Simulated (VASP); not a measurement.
# LaMg2 (Fd-3m) in VASP: relaxation of cell and atoms with r2SCAN

Aim: the relaxation of cell and atoms of LaMg2 with r2SCAN.

Program: VASP 6.6.1. These are calculated values, not measurements. Logs are shortened: lines on timing, memory, paths and dates and some standing lists are left out, and cuts for length are marked.

## (1) The cell of the first run

Symmetry: Fd-3m, No. 227, cubic system. Conventional cell: a = 8.810 Å, b = 8.810 Å, c = 8.810 Å, α = 90.00°, β = 90.00°, γ = 90.00°. Within 4.8 Å of La (site symmetry -43m) lie 12 Mg at 3.65 Å and 4 La at 3.81 Å. Within 4.1 Å of Mg (site symmetry -3m) lie 6 Mg at 3.11 Å and 6 La at 3.65 Å.

## (2) Relaxation of cell and atoms, r2SCAN

The input, POSCAR:

```
LaMg2
1.0
    0.0000000000      4.4050000000      4.4050000000
    4.4050000000      0.0000000000      4.4050000000
    4.4050000000      4.4050000000      0.0000000000
La Mg
2 4
Direct
    0.7500000000      0.7500000000      0.7500000000
    0.5000000000      0.5000000000      0.5000000000
    0.1250000000      0.1250000000      0.1250000000
    0.6250000000      0.1250000000      0.1250000000
    0.1250000000      0.1250000000      0.6250000000
    0.1250000000      0.6250000000      0.1250000000
```

The input, INCAR.step1:

```
SYSTEM = LaMg2
PREC = Accurate
ENCUT = 600
ISMEAR = -1
SIGMA = 0.1
LREAL = .False.
LASPH = .True.
NELM = 60
GGA = PE
ALGO = Normal
EDIFF = 1E-4
LWAVE = .True.
LCHARG = .False.
```

The input, INCAR.step2:

```
SYSTEM = LaMg2
PREC = Accurate
ENCUT = 600
EDIFF = 1E-7
ISMEAR = -1
SIGMA = 0.1
LREAL = .False.
LASPH = .True.
NELM = 60
ALGO = Normal
ISIF = 3
LWAVE = .False.
LCHARG = .False.
METAGGA = R2SCAN
LMIXTAU = .True.
IBRION = 2
NSW = 80
EDIFFG = -0.01
ISTART = 1
```

The input, KPOINTS:

```
Automatic mesh
0
Gamma
  6 6 6
  0 0 0
```

Potentials or basis: VASP PAW PBE potentials, release 64 (La, Mg).

Launch:

```console
$ cat potpaw_PBE.64/La/POTCAR potpaw_PBE.64/Mg/POTCAR > POTCAR
$ cp INCAR.step1 INCAR
$ mpirun -np 1 vasp_std > vasp.out
$ cp INCAR.step2 INCAR
$ mpirun -np 1 vasp_std > vasp.out
```

OUTCAR:

```text
SYSTEM = LaMg2
   PREC = Accurate
   ENCUT = 600
   EDIFF = 1E-7
   ISMEAR = -1
   LREAL = .False.
   LASPH = .True.
   NELM = 60
   ISIF = 3
   METAGGA = R2SCAN
   IBRION = 2
   NSW = 80
   EDIFFG = -0.01
   ISTART = 1

 ion  position               nearest neighbor table
   1  0.750  0.750  0.750-   4 3.65   5 3.65   6 3.65   3 3.65   4 3.65   6 3.65   3 3.65   4 3.65
                             5 3.65   3 3.65   5 3.65   6 3.65
   2  0.500  0.500  0.500-   3 3.65   4 3.65   5 3.65   6 3.65   4 3.65   5 3.65   3 3.65   4 3.65
                             6 3.65   5 3.65   6 3.65   3 3.65
   3  0.125  0.125  0.125-   4 3.11   5 3.11   6 3.11   5 3.11   6 3.11   4 3.11   2 3.65   1 3.65
                             2 3.65   1 3.65   2 3.65   1 3.65
   4  0.625  0.125  0.125-   3 3.11   5 3.11   6 3.11   3 3.11   5 3.11   6 3.11   1 3.65   2 3.65
                             1 3.65   2 3.65   1 3.65   2 3.65
   5  0.125  0.125  0.625-   3 3.11   3 3.11   4 3.11   6 3.11   6 3.11   4 3.11   1 3.65   2 3.65
                             2 3.65   1 3.65   2 3.65   1 3.65
   6  0.125  0.625  0.125-   3 3.11   5 3.11   3 3.11   4 3.11   5 3.11   4 3.11   1 3.65   2 3.65
                             2 3.65   1 3.65   2 3.65   1 3.65

  LATTYP: Found a face centered cubic cell.
 ALAT       =     8.8100000000

  Lattice vectors:

 A1 = (   0.0000000000,   4.4050000000,   4.4050000000)
 A2 = (   4.4050000000,   0.0000000000,   4.4050000000)
 A3 = (   4.4050000000,   4.4050000000,   0.0000000000)

Analysis of symmetry for initial positions (statically):
=====================================================================
 Subroutine PRICEL returns:
 Original cell was already a primitive cell.

 Routine SETGRP: Setting up the symmetry group for a
 face centered cubic supercell.

 Subroutine GETGRP returns: Found 48 space group operations
 (whereof 24 operations were pure point group operations)
 out of a pool of 48 trial point group operations.

The static configuration has the point symmetry T_d .
 The point group associated with its full space group is O_h .

Analysis of symmetry for dynamics (positions and initial velocities):
=====================================================================
 Subroutine PRICEL returns:
 Original cell was already a primitive cell.

[... 171 lines left out ...]
  volume of cell :      170.95
      direct lattice vectors                 reciprocal lattice vectors
     0.000000000  4.405000000  4.405000000    -0.113507378  0.113507378  0.113507378
     4.405000000  0.000000000  4.405000000     0.113507378 -0.113507378  0.113507378
     4.405000000  4.405000000  0.000000000     0.113507378  0.113507378 -0.113507378

 POSITION                                       TOTAL-FORCE (eV/Angst)
 -----------------------------------------------------------------------------------
      6.60750      6.60750      6.60750        -0.000000     -0.000000     -0.000000
      4.40500      4.40500      4.40500         0.000000      0.000000      0.000000
      1.10125      1.10125      1.10125        -0.000000     -0.000000     -0.000000
      1.10125      3.30375      3.30375        -0.000000     -0.000000     -0.000000
      3.30375      3.30375      1.10125        -0.000000     -0.000000     -0.000000
      3.30375      1.10125      3.30375        -0.000000     -0.000000     -0.000000
 -----------------------------------------------------------------------------------
    total drift:                               -0.000000      0.000000     -0.000000

  FREE ENERGIE OF THE ION-ELECTRON SYSTEM (eV)
  ---------------------------------------------------
  free  energy   TOTEN  =       -77.0853112350 eV

  energy  without entropy=      -76.9240352648  energy(sigma->0) =      -77.00467325

--------------------------------------- Ionic step        2  -------------------------------------------

 number of electron      30.0000000 magnetization

 Free energy of the ion-electron system (eV)
  ---------------------------------------------------
  ext. energy  EPLUGINS =         0.00000000
  ---------------------------------------------------
  free energy    TOTEN  =       -77.08636718 eV

  energy without entropy =      -76.92652911  energy(sigma->0) =      -77.00644815

 E-fermi :   4.7403     XC(G=0):  -9.4724

 val. band max:        4.7324903473   @ k =   0.5000   0.3333   0.0000
 cond. band min:       4.7597754089   @ k =   0.5000   0.1667   0.0000
 fundamental gap:      0.0272850616
 Fermi energy:         4.7402525622

 k-point     1 :       0.0000    0.0000    0.0000
  band No.  band energies     occupation
      1     -29.5292      2.00000
      2     -29.4183      2.00000
      3     -12.9029      2.00000
      4     -12.9029      2.00000
      5     -12.9029      2.00000
      6     -12.5895      2.00000
[... 329 lines left out ...]
      6     -12.7525      2.00000
[... 11 lines left out ...]
     18       5.4736      0.00131
     19       5.9429      0.00001

------------------------ aborting loop because EDIFF is reached ----------------------------------------

  FORCE on cell =-STRESS in cart. coord.  units (eV):
  Direction    XX          YY          ZZ          XY          YZ          ZX
  --------------------------------------------------------------------------------------
  -------------------------------------------------------------------------------------
  Total       -0.0156274     -0.0156274     -0.0156274      0.0000000      0.0000000      0.0000000
  in kB       -0.1474746     -0.1474746     -0.1474746      0.0000000      0.0000000      0.0000000
  external PRESSURE =      -0.1474746 kB  Pullay stress =       0.0000000 kB

 VOLUME and BASIS-vectors are now :
 -----------------------------------------------------------------------------
  energy-cutoff  :      600.00
  volume of cell :      169.78
      direct lattice vectors                 reciprocal lattice vectors
    -0.000000000  4.394909324  4.394909324    -0.113767990  0.113767990  0.113767990
     4.394909324  0.000000000  4.394909324     0.113767990 -0.113767990  0.113767990
     4.394909324  4.394909324  0.000000000     0.113767990  0.113767990 -0.113767990

 POSITION                                       TOTAL-FORCE (eV/Angst)
 -----------------------------------------------------------------------------------
      6.59236      6.59236      6.59236        -0.000000     -0.000000     -0.000000
      4.39491      4.39491      4.39491         0.000000      0.000000      0.000000
      1.09873      1.09873      1.09873        -0.000000     -0.000000      0.000000
      1.09873      3.29618      3.29618        -0.000000     -0.000000      0.000000
      3.29618      3.29618      1.09873        -0.000000     -0.000000      0.000000
      3.29618      1.09873      3.29618        -0.000000     -0.000000      0.000000
 -----------------------------------------------------------------------------------
    total drift:                               -0.000000      0.000000     -0.000000

  FREE ENERGIE OF THE ION-ELECTRON SYSTEM (eV)
  ---------------------------------------------------
  free  energy   TOTEN  =       -77.0863671800 eV

  energy  without entropy=      -76.9265291127  energy(sigma->0) =      -77.00644815

 reached required accuracy - stopping structural energy minimisation
```

Wall time 33 min (1 thread of Intel Xeon 8259CL, shared host); peak memory 0.45 GiB.

What came out:

```yaml
Free_energy: -77.0864 eV
Relaxed_volume: 28.30 Å³/atom
Relaxed_cell: a = 6.215 Å, b = 6.215 Å, c = 6.215 Å, α = 60.00°, β = 60.00°, γ = 60.00°
Space_group_after_relaxing_to_0.1_Å: Fd-3m (No. 227)
Energy_gained_by_relaxing: 0.2 meV/atom
Ionic_steps: 2
Pressure_after_relaxing: 0.0 GPa
Band_gap_on_the_k_mesh: zero (bands 15 and 16 overlap by 1.10 eV)
```

Step by step:
```
step  energy change (eV)  largest force (eV/Å)  pressure (GPa)  volume (Å³)
   1              0.0000                0.0000           -0.27       170.95
   2             -0.0011                0.0000           -0.01       169.78
```

Final structure:
```cif
data_structure
_symmetry_space_group_name_H-M 'P 1'
_symmetry_Int_Tables_number 1
_cell_length_a 6.2153
_cell_length_b 6.2153
_cell_length_c 6.2153
_cell_angle_alpha 60.000
_cell_angle_beta 60.000
_cell_angle_gamma 60.000
_cell_volume 169.78
loop_
_atom_site_label
_atom_site_type_symbol
_atom_site_fract_x
_atom_site_fract_y
_atom_site_fract_z
_atom_site_occupancy
La1 La 0.75000 0.75000 0.75000 1
La2 La 0.50000 0.50000 0.50000 1
Mg1 Mg 0.12500 0.12500 0.12500 1
Mg2 Mg 0.62500 0.12500 0.12500 1
Mg3 Mg 0.12500 0.12500 0.62500 1
Mg4 Mg 0.12500 0.62500 0.12500 1
```

Caveat: the PAW data sets were made with another functional, which shifts forces and pressure a little; spin-orbit coupling is left out, which moves the levels of the heavy elements.

The gap in the log of VASP goes by the Fermi energy; the results here count the filled bands.